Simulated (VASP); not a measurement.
Write the native input for VASP 6.6.1 that does the following.

```
Task                   : single point
Functional             : r2SCAN
Potentials or basis    : VASP PAW PBE potentials, release 64 (Sb, Li_sv)
Cutoff                 : 520 eV
k mesh                 : 10 × 10 × 10
Occupations            : fermi-dirac, width 0.05 eV
Spin                   : no spin polarisation
Dipole correction      : no
Further INCAR settings : ALGO = Normal; EDIFF = 1e-06; NBANDS = 15
```

Crystal: Li3Sb.

```
CELL_PARAMETERS angstrom
0.00000 3.28650 3.28650
3.28650 0.00000 3.28650
3.28650 3.28650 0.00000
ATOMIC_POSITIONS crystal
Sb 0.00000 0.00000 0.00000
Li 0.50000 0.50000 0.50000
Li 0.75000 0.75000 0.75000
Li 0.25000 0.25000 0.25000
```

These files were run (other wordings do the same):

POSCAR

```
Li3Sb
1.0
    0.0000000000      3.2865000000      3.2865000000
    3.2865000000      0.0000000000      3.2865000000
    3.2865000000      3.2865000000      0.0000000000
Sb Li
1 3
Direct
    0.0000000000      0.0000000000      0.0000000000
    0.5000000000      0.5000000000      0.5000000000
    0.7500000000      0.7500000000      0.7500000000
    0.2500000000      0.2500000000      0.2500000000
```

INCAR.step1

```
PREC = Accurate
ENCUT = 520
ISMEAR = -1
SIGMA = 0.05
LREAL = F
LASPH = T
NELM = 80
NBANDS = 15
GGA = PE
ALGO = Normal
EDIFF = 1E-4
LWAVE = T
LCHARG = F
```

INCAR.step2

```
PREC = Accurate
ENCUT = 520
EDIFF = 1E-6
ISMEAR = -1
SIGMA = 0.05
LREAL = F
LASPH = T
NELM = 80
ALGO = Normal
ISIF = 2
LWAVE = F
LCHARG = F
METAGGA = R2SCAN
LMIXTAU = T
NBANDS = 15
ISTART = 1
```

KPOINTS

```
regular mesh
0
Gamma
  10 10 10
```

Potentials or basis: VASP PAW PBE potentials, release 64 (Sb, Li_sv).

The run is started by

```sh
$ cat potpaw_PBE.64/Sb/POTCAR potpaw_PBE.64/Li_sv/POTCAR > POTCAR
$ cp INCAR.step1 INCAR
$ mpirun -np 1 vasp_std > vasp.out
$ cp INCAR.step2 INCAR
$ mpirun -np 1 vasp_std > vasp.out
```

Results of the run:

The band gap on the k mesh is 1.15 eV, indirect (least direct gap 3.04 eV).

Caveat: spin-orbit coupling is left out, which moves the levels of the heavy elements.

Run time: 3.8 min on 1 thread of AMD EPYC 9R45 (Zen 5), on a shared host, peak memory 0.2 GiB.
